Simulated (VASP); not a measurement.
# NaLiICl (P4/mmm) in VASP: a series of runs

NaLiICl is run at these levels: PBEsol; tasks: single point.

All numbers are computed with VASP 6.6.1; they aren't measurements. Logs are shortened: lines on timing, memory, paths and dates and some standing lists are left out, and cuts for length are marked.

## 1. The cell of the first run

It takes space group P4/mmm (No. 123, tetragonal). Conventional cell: a = 3.764 Å, b = 3.764 Å, c = 5.718 Å, α = 90.00°, β = 90.00°, γ = 90.00°. Na (site symmetry 4/mmm) has 4 Cl at 2.66 Å and 2 I at 2.86 Å within 3.5 Å. Li (site symmetry 4/mmm) has 4 I at 2.66 Å and 2 Cl at 2.86 Å within 3.5 Å. I (site symmetry 4/mmm) has 4 Li at 2.66 Å and 2 Na at 2.86 Å within 3.5 Å. Within 3.5 Å of Cl (site symmetry 4/mmm) lie 4 Na at 2.66 Å and 2 Li at 2.86 Å.

## 2. Single point, PBEsol (strain -0.080 along x and y, -0.080 along z)

INCAR reads:

```
PREC     = Accurate       # precision mode
ENCUT    = 520            # plane-wave cutoff, eV
EDIFF    = 1E-7           # SCF threshold, eV
ISMEAR   = 0              # smearing method
SIGMA    = 0.05           # smearing width, eV
LREAL    = False          # projectors in reciprocal space
LASPH    = True           # aspherical terms in the spheres
NELM     = 80             # most SCF steps
ALGO     = Normal         # electronic algorithm
ISIF     = 2              # what is computed and relaxed
LWAVE    = False          # write WAVECAR
LCHARG   = False          # write CHGCAR
GGA      = PS             # functional
NBANDS   = 20             # bands
```

KPOINTS reads:

```
regular mesh
0
Gamma
  6 6 4
```

POSCAR reads:

```
NaLiICl
1.0
    3.7643051200      0.0000000000      0.0000000000
    0.0000000000      3.7643051200      0.0000000000
    0.0000000000      0.0000000000      5.7181164800
Na Li I Cl
1 1 1 1
Direct
    0.5000000000      0.5000000000      0.5000000000
    0.0000000000      0.0000000000      0.0000000000
    0.5000000000      0.5000000000      0.0000000000
    0.0000000000      0.0000000000      0.5000000000
```

Potentials or basis: VASP PAW PBE potentials, release 64 (Na_pv, Li_sv, I, Cl).

Run with:

```sh
cat potpaw_PBE.64/Na_pv/POTCAR potpaw_PBE.64/Li_sv/POTCAR potpaw_PBE.64/I/POTCAR potpaw_PBE.64/Cl/POTCAR > POTCAR
mpirun -np 1 vasp_std > vasp.out
```

OUTCAR:

```text
PREC = Accurate
   ENCUT = 520
   EDIFF = 1E-7
   ISMEAR = 0
   LREAL = False
   LASPH = True
   NELM = 80
   ISIF = 2
   GGA = PS

 ion  position               nearest neighbor table
   1  0.500  0.500  0.500-   4 2.66   4 2.66   4 2.66   4 2.66   3 2.86   3 2.86
   2  0.000  0.000  0.000-   3 2.66   3 2.66   3 2.66   3 2.66
   3  0.500  0.500  0.000-   2 2.66   2 2.66   2 2.66   2 2.66   1 2.86   1 2.86
   4  0.000  0.000  0.500-   1 2.66   1 2.66   1 2.66   1 2.66

  LATTYP: Found a simple tetragonal cell.
 ALAT       =     3.7643051200
 C/A-ratio  =     1.5190363952

  Lattice vectors:

 A1 = (   3.7643051200,   0.0000000000,   0.0000000000)
 A2 = (   0.0000000000,   3.7643051200,   0.0000000000)
 A3 = (   0.0000000000,   0.0000000000,   5.7181164800)

Analysis of symmetry for initial positions (statically):
=====================================================================
 Subroutine PRICEL returns:
 Original cell was already a primitive cell.

 Routine SETGRP: Setting up the symmetry group for a
 simple tetragonal supercell.

 Subroutine GETGRP returns: Found 16 space group operations
 (whereof 16 operations were pure point group operations)
 out of a pool of 16 trial point group operations.

The static configuration has the point symmetry D_4h.

Analysis of symmetry for dynamics (positions and initial velocities):
=====================================================================
 Subroutine PRICEL returns:
 Original cell was already a primitive cell.

 Routine SETGRP: Setting up the symmetry group for a
 simple tetragonal supercell.

 Subroutine GETGRP returns: Found 16 space group operations
 (whereof 16 operations were pure point group operations)
 out of a pool of 16 trial point group operations.

The dynamic configuration has the point symmetry D_4h.

 Subroutine INISYM returns: Found 16 space group operations
 (whereof 16 operations are pure point group operations),
 and found     1 'primitive' translations

----------------------------------------------------------------------------------------

                                     Primitive cell

  volume of cell :      81.0257

  direct lattice vectors                    reciprocal lattice vectors
     3.764305120  0.000000000  0.000000000     0.265653279  0.000000000  0.000000000
     0.000000000  3.764305120  0.000000000     0.000000000  0.265653279  0.000000000
     0.000000000  0.000000000  5.718116480     0.000000000  0.000000000  0.174882761

  length of vectors
     3.764305120  3.764305120  5.718116480     0.265653279  0.265653279  0.174882761

  position of ions in fractional coordinates (direct lattice)
     0.500000000  0.500000000  0.500000000
     0.000000000  0.000000000  0.000000000
     0.500000000  0.500000000  0.000000000
     0.000000000  0.000000000  0.500000000

  ion indices of the primitive-cell ions
   primitive index   ion index
                 1           1
                 2           2
                 3           3
                 4           4

----------------------------------------------------------------------------------------

 KPOINTS: regular mesh

Automatic generation of k-mesh.
 Grid dimensions read from file:
 generate k-points for:    6    6    4

 Generating k-lattice:

  Cartesian coordinates                     Fractional coordinates (reciprocal lattice)
     0.044275547  0.000000000  0.000000000     0.166666667  0.000000000  0.000000000
     0.000000000  0.044275547  0.000000000     0.000000000  0.166666667  0.000000000
     0.000000000  0.000000000  0.043720690     0.000000000  0.000000000  0.250000000

  Length of vectors
     0.044275547  0.044275547  0.043720690

  Shift w.r.t. Gamma in fractional coordinates (k-lattice)
     0.000000000  0.000000000  0.000000000

 Subroutine IBZKPT returns following result:
 ===========================================

 Found     30 irreducible k-points:

 Following reciprocal coordinates:
            Coordinates               Weight
  0.000000  0.000000  0.000000      1.000000
  0.166667  0.000000  0.000000      4.000000
  0.333333  0.000000  0.000000      4.000000
  0.500000  0.000000  0.000000      2.000000
  0.166667  0.166667  0.000000      4.000000
  0.333333  0.166667  0.000000      8.000000
[... 16 lines left out ...]
  0.333333  0.000000  0.500000      4.000000
  0.500000  0.000000  0.500000      2.000000
 [... further k-points ...]
   k-points           NKPTS =     30   k-points in BZ     NKDIM =     30   number of bands    NBANDS=     20
   number of dos      NEDOS =    301   number of ions     NIONS =      4
   total plane-waves  NPLWV =  37632
   dimension x,y,z NGX =    28 NGY =   28 NGZ =   48
   dimension x,y,z NGXF=    56 NGYF=   56 NGZF=   96
   ions per type =               1   1   1   1
   NGX,Y,Z   is equivalent  to a cutoff of  12.37, 12.37, 13.96 a.u.
   NGXF,Y,Z  is equivalent  to a cutoff of  24.73, 24.73, 27.91 a.u.
 SYSTEM =  unknown system
   PREC   = accura    normal or accurate (medium, high low for compatibility)
   ISTART =      0    job   : 0-new  1-cont  2-samecut
   ICHARG =      2    charge: 1-file 2-atom 10-const
   ISPIN  =      1    spin polarized calculation?
   LNONCOLLINEAR =      F non collinear calculations
   LSORBIT =      F    spin-orbit coupling
   LASPH  =      T    aspherical Exc in radial PAW
   ENCUT  =  520.0 eV  38.22 Ry    6.18 a.u.   7.00  7.00 10.63*2*pi/ulx,y,z
   NELM   =     80;   NELMIN=  2; NELMDL= -5     # of ELM steps
   EDIFF  = 0.1E-06   stopping-criterion for ELM
   LREAL  =      F    real-space projection
   EDIFFG = 0.1E-05   stopping-criterion for IOM
   NSW    =      0    number of steps for IOM
   IBRION =     -1    ionic relax: 0-MD 1-quasi-New 2-CG
   NFREE  =      0    steps in history (QN), initial steepest desc. (CG)
   ISIF   =      2    stress and relaxation
   ISYM   =      2    0-nonsym 1-usesym 2-fastsym
   POTIM  = 0.5000    time-step for ionic-motion
   TEBEG  =    0.0;   TEEND  =   0.0 temperature during run
   PSTRESS=    0.0 pullay stress
   NELECT =      24.0000    total number of electrons
   NUPDOWN=      -1.0000    fix difference up-down
   EMIN   =  10.00;   EMAX   =-10.00  energy-range for DOS
   EFERMI =   0.00;   METHOD = LEGACY
   ISMEAR =     0;   SIGMA  =   0.05  broadening in eV -4-tet -1-fermi 0-gaus
   EFERMI_NEDOS =   21; number of points for ismear=-14 and -15
   IALGO  =     38    algorithm
   IMIX   =      4    mixing-type and parameters
     AMIX     =   0.40;   BMIX     =  1.00
     AMIX_MAG =   1.60;   BMIX_MAG =  1.00
  volume/ion in A,a.u.               =      20.26       136.70
  Fermi-wavevector in a.u.,A,eV,Ry     =   1.091284  2.062227 16.203182  1.190900
  Thomas-Fermi vector in A             =   2.227526
   LORBIT       =      0    0 simple, 1 ext, 2 COOP (PROOUT), +10 PAW based schemes
   GGA     = PS    functional components
   LHFCALC =     F    Hartree Fock is set to
   AEXX    =    0.0000 exact exchange contribution
   IVDW    =     0    specifies the selected vdW correction
   LEPSILON=     F    determine dielectric tensor
   LRPA    =     F    only Hartree local field effects (RPA)
 non-spin polarized calculation
 Gauss-broadening in eV      SIGMA  =   0.05
  energy-cutoff  :      520.00
  volume of cell :       81.03
 maximum number of plane-waves:      2204
 NGX is ok and might be reduce to    28
   NGX = 13   NGY = 13   NGZ = 21

 number of electron      23.9999975 magnetization

 Free energy of the ion-electron system (eV)
  ---------------------------------------------------
  ext. energy  EPLUGINS =         0.00000000
  ---------------------------------------------------
  free energy    TOTEN  =       -12.61641412 eV

  energy without entropy =      -12.61641412  energy(sigma->0) =      -12.61641412

 E-fermi :   3.2476     XC(G=0):  -9.1780

 val. band max:        2.9614482158   @ k =   0.5000   0.0000   0.5000
 cond. band min:       7.2425983874   @ k =   0.5000   0.0000   0.5000
 fundamental gap:      4.2811501716
 Fermi energy:         3.2476072328

 k-point     1 :       0.0000    0.0000    0.0000
  band No.  band energies     occupation
      1     -41.4377      2.00000
      2     -18.8942      2.00000
      3     -18.8246      2.00000
      4     -18.8246      2.00000
      5     -11.0670      2.00000
      6      -9.1622      2.00000
[... 12 lines left out ...]
     19      12.8826      0.00000
     20      14.2423      0.00000

 k-point     2 :       0.1667    0.0000    0.0000
  band No.  band energies     occupation
      1     -41.4376      2.00000
      2     -18.8935      2.00000
      3     -18.8342      2.00000
      4     -18.8235      2.00000
      5     -10.9941      2.00000
      6      -9.0889      2.00000
[... 12 lines left out ...]
     19      12.5242      0.00000
     20      13.1300      0.00000

 k-point     3 :       0.3333    0.0000    0.0000
  band No.  band energies     occupation
      1     -41.4372      2.00000
      2     -18.8922      2.00000
      3     -18.8533      2.00000
      4     -18.8213      2.00000
      5     -10.8414      2.00000
      6      -8.9334      2.00000
[... 12 lines left out ...]
     19      12.6502      0.00000
     20      13.2446      0.00000

 k-point     4 :       0.5000    0.0000    0.0000
  band No.  band energies     occupation
      1     -41.4370      2.00000
      2     -18.8916      2.00000
      3     -18.8627      2.00000
      4     -18.8202      2.00000
      5     -10.7611      2.00000
      6      -8.8504      2.00000
[... 12 lines left out ...]
     19      12.3710      0.00000
     20      13.9088      0.00000

 k-point     5 :       0.1667    0.1667    0.0000
  band No.  band energies     occupation
      1     -41.4374      2.00000
      2     -18.8929      2.00000
      3     -18.8347      2.00000
      4     -18.8300      2.00000
      5     -10.9323      2.00000
      6      -9.0052      2.00000
[... 12 lines left out ...]
     19      12.7404      0.00000
     20      13.9104      0.00000
[... 353 lines left out ...]
      6      -9.2490      2.00000
[... 12 lines left out ...]
     19      13.6674      0.00000
     20      13.6674      0.00000

 k-point    22 :       0.1667    0.0000    0.5000
  band No.  band energies     occupation
      1     -41.4376      2.00000
      2     -18.8959      2.00000
      3     -18.8341      2.00000
      4     -18.8235      2.00000
      5     -10.9493      2.00000
      6      -9.1476      2.00000
[... 12 lines left out ...]
     19      12.2564      0.00000
     20      13.3652      0.00000

 k-point    23 :       0.3333    0.0000    0.5000
  band No.  band energies     occupation
      1     -41.4372      2.00000
      2     -18.8944      2.00000
      3     -18.8531      2.00000
      4     -18.8213      2.00000
      5     -10.8244      2.00000
      6      -8.9257      2.00000
[... 12 lines left out ...]
     19      13.0280      0.00000
     20      13.9606      0.00000

 k-point    24 :       0.5000    0.0000    0.5000
  band No.  band energies     occupation
      1     -41.4370      2.00000
      2     -18.8937      2.00000
      3     -18.8626      2.00000
      4     -18.8202      2.00000
      5     -10.7597      2.00000
      6      -8.8029      2.00000
[... 12 lines left out ...]
     19      14.1629      0.00000
     20      14.5307      0.00000

 [... further k-points ...]
[... 5 lines left out ...]
  --------------------------------------------------------------------------------------
  -------------------------------------------------------------------------------------
  Total        4.0668118      4.0668118      2.8585983      0.0000000      0.0000000      0.0000000
  in kB       80.4159187     80.4159187     56.5250655      0.0000000      0.0000000      0.0000000
  external PRESSURE =      72.4523009 kB  Pullay stress =       0.0000000 kB

 VOLUME and BASIS-vectors are now :
 -----------------------------------------------------------------------------
  energy-cutoff  :      520.00
  volume of cell :       81.03
      direct lattice vectors                 reciprocal lattice vectors
     3.764305120  0.000000000  0.000000000     0.265653279  0.000000000  0.000000000
     0.000000000  3.764305120  0.000000000     0.000000000  0.265653279  0.000000000
     0.000000000  0.000000000  5.718116480     0.000000000  0.000000000  0.174882761

 POSITION                                       TOTAL-FORCE (eV/Angst)
 -----------------------------------------------------------------------------------
      1.88215      1.88215      2.85906         0.000000      0.000000      0.000000
      0.00000      0.00000      0.00000         0.000000      0.000000      0.000000
      1.88215      1.88215      0.00000         0.000000      0.000000      0.000000
      0.00000      0.00000      2.85906         0.000000      0.000000      0.000000
 -----------------------------------------------------------------------------------
    total drift:                                0.000000      0.000000      0.000000

  FREE ENERGIE OF THE ION-ELECTRON SYSTEM (eV)
  ---------------------------------------------------
  free  energy   TOTEN  =       -12.6164141184 eV

  energy  without entropy=      -12.6164141184  energy(sigma->0) =      -12.61641412
```

Run time: 45 s. Hardware: 1 thread of Intel Xeon 6975P-C, shared host; peak memory 0.22 GiB.

Results:

| Item | Value |
| --- | --- |
| Free energy | -12.6164 eV |
| Band gap on the k mesh | 4.28 eV |

Caveat: the cell differs from its parent crystal (strain -0.080 along x and y, -0.080 along z); the cutoff is under 1.25 times the usual one of these potentials, so pressure, stress and relaxed cells hold a basis-set (Pulay) error; the PAW data sets were made with another functional, which shifts forces and pressure a little; spin-orbit coupling is left out, which moves the levels of the heavy elements.

## 3. Single point, PBEsol (strain -0.080 along x and y, -0.040 along z)

INCAR reads:

```
SYSTEM = NaLiICl
ALGO = Normal
EDIFF = 1E-7
ENCUT = 520
GGA = PS
ISIF = 2
ISMEAR = 0
LASPH = .True.
LCHARG = .False.
LREAL = .False.
LWAVE = .False.
NBANDS = 20
NELM = 100
PREC = Accurate
SIGMA = 0.05
```

KPOINTS reads:

```
k-points
0
Gamma
  6 6 4
  0 0 0
```

Edit POSCAR of step 2 so:

```diff
@@ -4,3 +4,3 @@
     0.0000000000      3.7643051200      0.0000000000
-    0.0000000000      0.0000000000      5.7181164800
+    0.0000000000      0.0000000000      5.9667302400
 Na Li I Cl
```

Potentials or basis: VASP PAW PBE potentials, release 64 (Na_pv, Li_sv, I, Cl).

Run with:

```sh
cat potpaw_PBE.64/Na_pv/POTCAR potpaw_PBE.64/Li_sv/POTCAR potpaw_PBE.64/I/POTCAR potpaw_PBE.64/Cl/POTCAR > POTCAR
mpirun -np 1 vasp_std > vasp.out
```

It took 50 s on 1 thread of Intel Xeon 6975P-C, shared host; peak memory 0.21 GiB.

Results (log left out):

| Quantity | Value |
| --- | --- |
| Free energy | -12.7035 eV |
| Band gap on the k mesh | 4.15 eV |

Levels at points of the mesh, in eV from the valence-band top:
```tsv
k point	band 8	band 9	band 10	band 11	band 12	band 13	band 14	band 15	band 16	band 17
(0.00, 0.00, 0.00)	-1.69	-1.69	-0.65	-0.55	-0.55	4.47	5.70	5.71	8.65	9.33
(0.50, 0.00, 0.00)	-3.09	-2.34	-1.77	-1.50	0.00	5.91	6.03	6.94	7.46	7.78
(0.50, 0.50, 0.00)	-3.72	-2.28	-2.28	-1.97	-1.12	4.51	5.47	5.47	6.12	8.98
(0.00, 0.00, 0.50)	-2.32	-1.55	-1.55	-0.76	-0.76	6.12	6.39	6.76	7.45	7.61
(0.50, 0.00, 0.50)	-3.63	-1.50	-1.46	-1.05	0.00	4.15	5.53	6.69	7.10	8.36
(0.50, 0.50, 0.50)	-3.42	-2.75	-2.75	-1.99	-1.36	5.49	6.87	7.11	7.11	8.12
```

Caveat: the cell differs from its parent crystal (strain -0.080 along x and y, -0.040 along z); the cutoff is under 1.25 times the usual one of these potentials, so pressure, stress and relaxed cells hold a basis-set (Pulay) error; the PAW data sets were made with another functional, which shifts forces and pressure a little; spin-orbit coupling is left out, which moves the levels of the heavy elements. A k mesh can miss the band edges.

(Continued in part 2 of 2.)
